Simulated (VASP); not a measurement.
# SrCo2P2 (I4/mmm) in VASP: single point with PBEsol

Aim: the single point of SrCo2P2 with PBEsol.

Everything below comes from runs of VASP 6.6.1. Logs are shortened: lines on timing, memory, paths and dates and some standing lists are left out, and cuts for length are marked.

### Step 1. The cell of the first run

It takes space group I4/mmm (No. 139, tetragonal). The conventional cell has a = 3.695 Å, b = 3.695 Å, c = 11.276 Å, α = 90.00°, β = 90.00°, γ = 90.00°. Within 4.1 Å of Sr (site symmetry 4/mmm) lie 10 P at 3.10 to 3.97 Å and 8 Co at 3.37 Å and 4 Sr at 3.70 Å. Co (site symmetry -4m2) has 4 P at 2.18 Å and 4 Co at 2.61 Å within 2.9 Å. P (site symmetry 4mm) has 4 Co at 2.18 Å within 2.9 Å.

### Step 2. Single point, PBEsol, collinear spin, ferromagnetic start (15.40 Å³/atom)

File INCAR:

```
  PREC = Accurate
  ENCUT = 600
  EDIFF = 1E-6
  ISMEAR = 0
  SIGMA = 0.1
  LREAL = False
  LASPH = True
  NELM = 200
  ALGO = Normal
  ISIF = 2
  LWAVE = False
  LCHARG = False
  ISPIN = 2
  MAGMOM = 0 0.35 0.35 0 0
  LORBIT = 11
  LMAXMIX = 4
  GGA = PS
  NBANDS = 31
  GGA_COMPAT = False
  KPAR = 4
```

File KPOINTS:

```
Automatic mesh
0
Gamma
  14 14 14
```

File POSCAR:

```
SrCo2P2
1.0
   -1.8475161873      1.8475161873      5.6379492572
    1.8475161873     -1.8475161873      5.6379492572
    1.8475161873      1.8475161873     -5.6379492572
Sr Co P
1 2 2
Direct
    0.0000000000      0.0000000000      0.0000000000
    0.7500000000      0.2500000000      0.5000000000
    0.2500000000      0.7500000000      0.5000000000
    0.3524228140      0.3524228140      0.0000000000
    0.6475771860      0.6475771860      0.0000000000
```

Potentials or basis: VASP PAW PBE potentials, release 64 (Sr_sv, Co, P).

Launch:

```bash
$ cat potpaw_PBE.64/Sr_sv/POTCAR potpaw_PBE.64/Co/POTCAR potpaw_PBE.64/P/POTCAR > POTCAR
$ mpirun -np 4 vasp_std > vasp.out
```

OUTCAR:

```text
PREC = Accurate
   ENCUT = 600
   EDIFF = 1E-6
   ISMEAR = 0
   LREAL = False
   LASPH = True
   NELM = 200
   ISIF = 2
   ISPIN = 2
   LORBIT = 11
   GGA = PS

 ion  position               nearest neighbor table
   1  0.000  0.000  0.000-   5 3.10   5 3.10   5 3.10   4 3.10   5 3.10   4 3.10   4 3.10   4 3.10
                             2 3.37   3 3.37   2 3.37   3 3.37   2 3.37   2 3.37   3 3.37   3 3.37
   2  0.750  0.250  0.500-   5 2.18   4 2.18   4 2.18   5 2.18   3 2.61   3 2.61   3 2.61   3 2.61
                             1 3.37   1 3.37   1 3.37   1 3.37
   3  0.250  0.750  0.500-   5 2.18   4 2.18   4 2.18   5 2.18   2 2.61   2 2.61   2 2.61   2 2.61
                             1 3.37   1 3.37   1 3.37   1 3.37
   4  0.352  0.352  0.000-   2 2.18   3 2.18   3 2.18   2 2.18   1 3.10   1 3.10   1 3.10   1 3.10
                             1 3.97
   5  0.648  0.648  0.000-   2 2.18   3 2.18   3 2.18   2 2.18   1 3.10   1 3.10   1 3.10   1 3.10
                             1 3.97

  LATTYP: Found a body centered tetragonal cell.
 ALAT       =     3.6950323746
 C/A-ratio  =     3.0516372717

  Lattice vectors:

 A1 = (  -1.8475161873,   1.8475161873,   5.6379492572)
 A2 = (   1.8475161873,  -1.8475161873,   5.6379492572)
 A3 = (   1.8475161873,   1.8475161873,  -5.6379492572)

Analysis of symmetry for initial positions (statically):
=====================================================================
 Subroutine PRICEL returns:
 Original cell was already a primitive cell.

 Routine SETGRP: Setting up the symmetry group for a
 body centered tetragonal supercell.

 Subroutine GETGRP returns: Found 16 space group operations
 (whereof 16 operations were pure point group operations)
 out of a pool of 16 trial point group operations.

The static configuration has the point symmetry D_4h.

Analysis of symmetry for dynamics (positions and initial velocities):
=====================================================================
 Subroutine PRICEL returns:
 Original cell was already a primitive cell.

 Routine SETGRP: Setting up the symmetry group for a
 body centered tetragonal supercell.

 Subroutine GETGRP returns: Found 16 space group operations
 (whereof 16 operations were pure point group operations)
 out of a pool of 16 trial point group operations.

The dynamic configuration has the point symmetry D_4h.

Analysis of structural, dynamic, and magnetic symmetry:
=====================================================================
 Subroutine PRICEL returns:
 Original cell was already a primitive cell.

 Routine SETGRP: Setting up the symmetry group for a
 body centered tetragonal supercell.

 Subroutine GETGRP returns: Found 16 space group operations
 (whereof 16 operations were pure point group operations)
 out of a pool of 16 trial point group operations.

The overall configuration has the point symmetry D_4h.

 Subroutine INISYM returns: Found 16 space group operations
 (whereof 16 operations are pure point group operations),
 and found     1 'primitive' translations

----------------------------------------------------------------------------------------

                                     Primitive cell

  volume of cell :      76.9764

  direct lattice vectors                    reciprocal lattice vectors
    -1.847516187  1.847516187  5.637949257     0.000000000  0.270633623  0.088684729
     1.847516187 -1.847516187  5.637949257     0.270633623  0.000000000  0.088684729
     1.847516187  1.847516187 -5.637949257     0.270633623  0.270633623  0.000000000

  length of vectors
     6.213944315  6.213944315  6.213944315     0.284793854  0.284793854  0.382733741

  position of ions in fractional coordinates (direct lattice)
     0.000000000  0.000000000  0.000000000
     0.750000000  0.250000000  0.500000000
     0.250000000  0.750000000  0.500000000
     0.352422814  0.352422814  0.000000000
     0.647577186  0.647577186  0.000000000

  ion indices of the primitive-cell ions
   primitive index   ion index
                 1           1
                 2           2
                 3           3
                 4           4
                 5           5

----------------------------------------------------------------------------------------

 KPOINTS: Automatic mesh

Automatic generation of k-mesh.
 Grid dimensions read from file:
 generate k-points for:   14   14   14

 Generating k-lattice:

  Cartesian coordinates                     Fractional coordinates (reciprocal lattice)
     0.000000000  0.019330973  0.006334623     0.071428571 -0.000000000  0.000000000
     0.019330973  0.000000000  0.006334623    -0.000000000  0.071428571  0.000000000
     0.019330973  0.019330973  0.000000000     0.000000000  0.000000000  0.071428571

  Length of vectors
     0.020342418  0.020342418  0.027338124

  Shift w.r.t. Gamma in fractional coordinates (k-lattice)
     0.000000000  0.000000000  0.000000000

 Subroutine IBZKPT returns following result:
 ===========================================

 Found    244 irreducible k-points:

 Following reciprocal coordinates:
            Coordinates               Weight
  0.000000  0.000000  0.000000      1.000000
  0.071429 -0.000000  0.000000      8.000000
  0.142857 -0.000000  0.000000      8.000000
  0.214286 -0.000000  0.000000      8.000000
  0.285714 -0.000000  0.000000      8.000000
  0.357143  0.000000  0.000000      8.000000
[... 16 lines left out ...]
  0.214286  0.142857  0.000000     16.000000
  0.285714  0.142857  0.000000     16.000000
 [... further k-points ...]
   k-points           NKPTS =    244   k-points in BZ     NKDIM =    244   number of bands    NBANDS=     31
   number of dos      NEDOS =    301   number of ions     NIONS =      5
   total plane-waves  NPLWV = 125000
   dimension x,y,z NGX =    50 NGY =   50 NGZ =   50
   dimension x,y,z NGXF=   100 NGYF=  100 NGZF=  100
   ions per type =               1   2   2
   NGX,Y,Z   is equivalent  to a cutoff of  13.38, 13.38, 13.38 a.u.
   NGXF,Y,Z  is equivalent  to a cutoff of  26.75, 26.75, 26.75 a.u.
 SYSTEM =  unknown system
   PREC   = accura    normal or accurate (medium, high low for compatibility)
   ISTART =      0    job   : 0-new  1-cont  2-samecut
   ICHARG =      2    charge: 1-file 2-atom 10-const
   ISPIN  =      2    spin polarized calculation?
   LNONCOLLINEAR =      F non collinear calculations
   LSORBIT =      F    spin-orbit coupling
   LASPH  =      T    aspherical Exc in radial PAW
   ENCUT  =  600.0 eV  44.10 Ry    6.64 a.u.  12.41 12.41 12.41*2*pi/ulx,y,z
   NELM   =    200;   NELMIN=  2; NELMDL= -5     # of ELM steps
   EDIFF  = 0.1E-05   stopping-criterion for ELM
   LREAL  =      F    real-space projection
   EDIFFG = 0.1E-04   stopping-criterion for IOM
   NSW    =      0    number of steps for IOM
[... 5 lines left out ...]
   TEBEG  =    0.0;   TEEND  =   0.0 temperature during run
   PSTRESS=    0.0 pullay stress
   NELECT =      38.0000    total number of electrons
   NUPDOWN=      -1.0000    fix difference up-down
   EMIN   =  10.00;   EMAX   =-10.00  energy-range for DOS
   EFERMI =   0.00;   METHOD = LEGACY
   ISMEAR =     0;   SIGMA  =   0.10  broadening in eV -4-tet -1-fermi 0-gaus
   EFERMI_NEDOS =   21; number of points for ismear=-14 and -15
   IALGO  =     38    algorithm
   IMIX   =      4    mixing-type and parameters
     AMIX     =   0.40;   BMIX     =  1.00
     AMIX_MAG =   1.60;   BMIX_MAG =  1.00
  volume/ion in A,a.u.               =      15.40       103.89
  Fermi-wavevector in a.u.,A,eV,Ry     =   1.293849  2.445019 22.776756  1.674044
  Thomas-Fermi vector in A             =   2.425468
   LORBIT       =     11    0 simple, 1 ext, 2 COOP (PROOUT), +10 PAW based schemes
   GGA     = PS    functional components
   LHFCALC =     F    Hartree Fock is set to
   AEXX    =    0.0000 exact exchange contribution
   IVDW    =     0    specifies the selected vdW correction
   LEPSILON=     F    determine dielectric tensor
   LRPA    =     F    only Hartree local field effects (RPA)
 spin polarized calculation
 Gauss-broadening in eV      SIGMA  =   0.10
  energy-cutoff  :      600.00
  volume of cell :       76.98
 maximum number of plane-waves:      2607
 NGX is ok and might be reduce to    50
   NGX = 25   NGY = 25   NGZ = 25

 number of electron      37.9999998 magnetization      -0.0058040

 number of electron      37.9999998 magnetization       0.0018613

 Free energy of the ion-electron system (eV)
  ---------------------------------------------------
  ext. energy  EPLUGINS =         0.00000000
  ---------------------------------------------------
  free energy    TOTEN  =       -33.34011043 eV

  energy without entropy =      -33.31346040  energy(sigma->0) =      -33.32678541

 E-fermi :   7.9272     XC(G=0): -11.4710

 val. band max:        7.9263895485   @ k =   0.2857   0.2143   0.0714
 cond. band min:       7.9272624659   @ k =  -0.2857   0.1429   0.0714
 fundamental gap:      0.0008729174
 Fermi energy:         7.9271634652

 spin component 1

 k-point     1 :       0.0000    0.0000    0.0000
  band No.  band energies     occupation
      1     -27.0570      1.00000
      2      -9.2894      1.00000
      3      -9.0278      1.00000
      4      -9.0278      1.00000
      5      -5.1927      1.00000
      6      -2.6622      1.00000
[... 23 lines left out ...]
     30      13.7753      0.00000
     31      16.5349      0.00000

 k-point     2 :       0.0714   -0.0000    0.0000
  band No.  band energies     occupation
      1     -27.0552      1.00000
      2      -9.2840      1.00000
      3      -9.0620      1.00000
      4      -9.0249      1.00000
      5      -5.1320      1.00000
      6      -2.6793      1.00000
[... 740 lines left out ...]
 k-point    24 :       0.2857    0.1429    0.0000
  band No.  band energies     occupation
      1     -27.0279      1.00000
      2      -9.3932      1.00000
      3      -9.2054      1.00000
      4      -9.0968      1.00000
      5      -4.1793      1.00000
      6      -2.9089      1.00000
[... 23 lines left out ...]
     30      15.5168      0.00000
     31      15.9370      0.00000

 [... further k-points ...]

 spin component 2

 k-point     1 :       0.0000    0.0000    0.0000
  band No.  band energies     occupation
      1     -27.0570      1.00000
      2      -9.2893      1.00000
      3      -9.0278      1.00000
      4      -9.0278      1.00000
      5      -5.1926      1.00000
      6      -2.6620      1.00000
[... 23 lines left out ...]
     30      13.7754      0.00000
     31      16.5350      0.00000

 k-point     2 :       0.0714   -0.0000    0.0000
  band No.  band energies     occupation
      1     -27.0552      1.00000
      2      -9.2840      1.00000
      3      -9.0620      1.00000
      4      -9.0249      1.00000
      5      -5.1319      1.00000
      6      -2.6791      1.00000
[... 740 lines left out ...]
 k-point    24 :       0.2857    0.1429    0.0000
  band No.  band energies     occupation
      1     -27.0278      1.00000
      2      -9.3932      1.00000
      3      -9.2054      1.00000
      4      -9.0968      1.00000
      5      -4.1792      1.00000
      6      -2.9087      1.00000
[... 23 lines left out ...]
     30      15.5169      0.00000
     31      15.9371      0.00000

 [... further k-points ...]

------------------------ aborting loop because EDIFF is reached ----------------------------------------

  FORCE on cell =-STRESS in cart. coord.  units (eV):
  Direction    XX          YY          ZZ          XY          YZ          ZX
  --------------------------------------------------------------------------------------
  -------------------------------------------------------------------------------------
  Total        1.2267857      1.2267857      1.6753668      0.0000000      0.0000000      0.0000000
  in kB       25.5341631     25.5341631     34.8708734      0.0000000      0.0000000      0.0000000
  external PRESSURE =      28.6463998 kB  Pullay stress =       0.0000000 kB

 VOLUME and BASIS-vectors are now :
 -----------------------------------------------------------------------------
  energy-cutoff  :      600.00
  volume of cell :       76.98
      direct lattice vectors                 reciprocal lattice vectors
    -1.847516187  1.847516187  5.637949257     0.000000000  0.270633623  0.088684729
     1.847516187 -1.847516187  5.637949257     0.270633623  0.000000000  0.088684729
     1.847516187  1.847516187 -5.637949257     0.270633623  0.270633623  0.000000000

 POSITION                                       TOTAL-FORCE (eV/Angst)
 -----------------------------------------------------------------------------------
      0.00000      0.00000      0.00000         0.000000      0.000000     -0.000000
      0.00000      1.84752      2.81897         0.000000      0.000000     -0.000000
      1.84752      0.00000      2.81897         0.000000      0.000000     -0.000000
      0.00000      0.00000      3.97388        -0.000000     -0.000000      0.097918
      0.00000      0.00000      7.30201         0.000000      0.000000     -0.097918
 -----------------------------------------------------------------------------------
    total drift:                               -0.000000      0.000000      0.000000

  FREE ENERGIE OF THE ION-ELECTRON SYSTEM (eV)
  ---------------------------------------------------
  free  energy   TOTEN  =       -33.3401104275 eV

  energy  without entropy=      -33.3134603951  energy(sigma->0) =      -33.32678541

 total charge

# of ion       s       p       d       tot
------------------------------------------
    1        2.012   5.759   0.298   8.069
    2        0.477   0.632   7.530   8.639
    3        0.477   0.632   7.530   8.639
    4        1.029   1.484   0.000   2.514
    5        1.029   1.484   0.000   2.514
--------------------------------------------------
tot          5.024   9.992  15.359  30.375

 magnetization (x)

# of ion       s       p       d       tot
------------------------------------------
    1        0.000   0.000   0.000   0.000
    2        0.000  -0.000   0.001   0.001
    3        0.000  -0.000   0.001   0.001
    4        0.000   0.000   0.000   0.000
    5        0.000   0.000   0.000   0.000
--------------------------------------------------
tot          0.000   0.000   0.002   0.002
```

Wall time 14 min (4 MPI ranks of AMD EPYC 9R45 (Zen 5), shared host); peak memory 1.2 GiB.

What came out:

```
Free energy                                           : -33.3401 eV
Pressure                                              : 2.9 GPa
Largest force                                         : 0.098 eV/Å
Band gap on the k mesh                                : zero (filled and empty bands overlap)
Net moment                                            : 0.00 μB per cell
Valence electrons inside the program's atomic spheres : Sr 8.07; Co 8.64; P 2.51
```

Forces on the atoms (eV/Å):
```
Sr   0.000  0.000  0.000
Co   0.000  0.000  0.000
Co   0.000  0.000  0.000
P    0.000  0.000  0.098
P    0.000  0.000 -0.098
```

Caveat: the PAW data sets were made with another functional, which shifts forces and pressure a little.
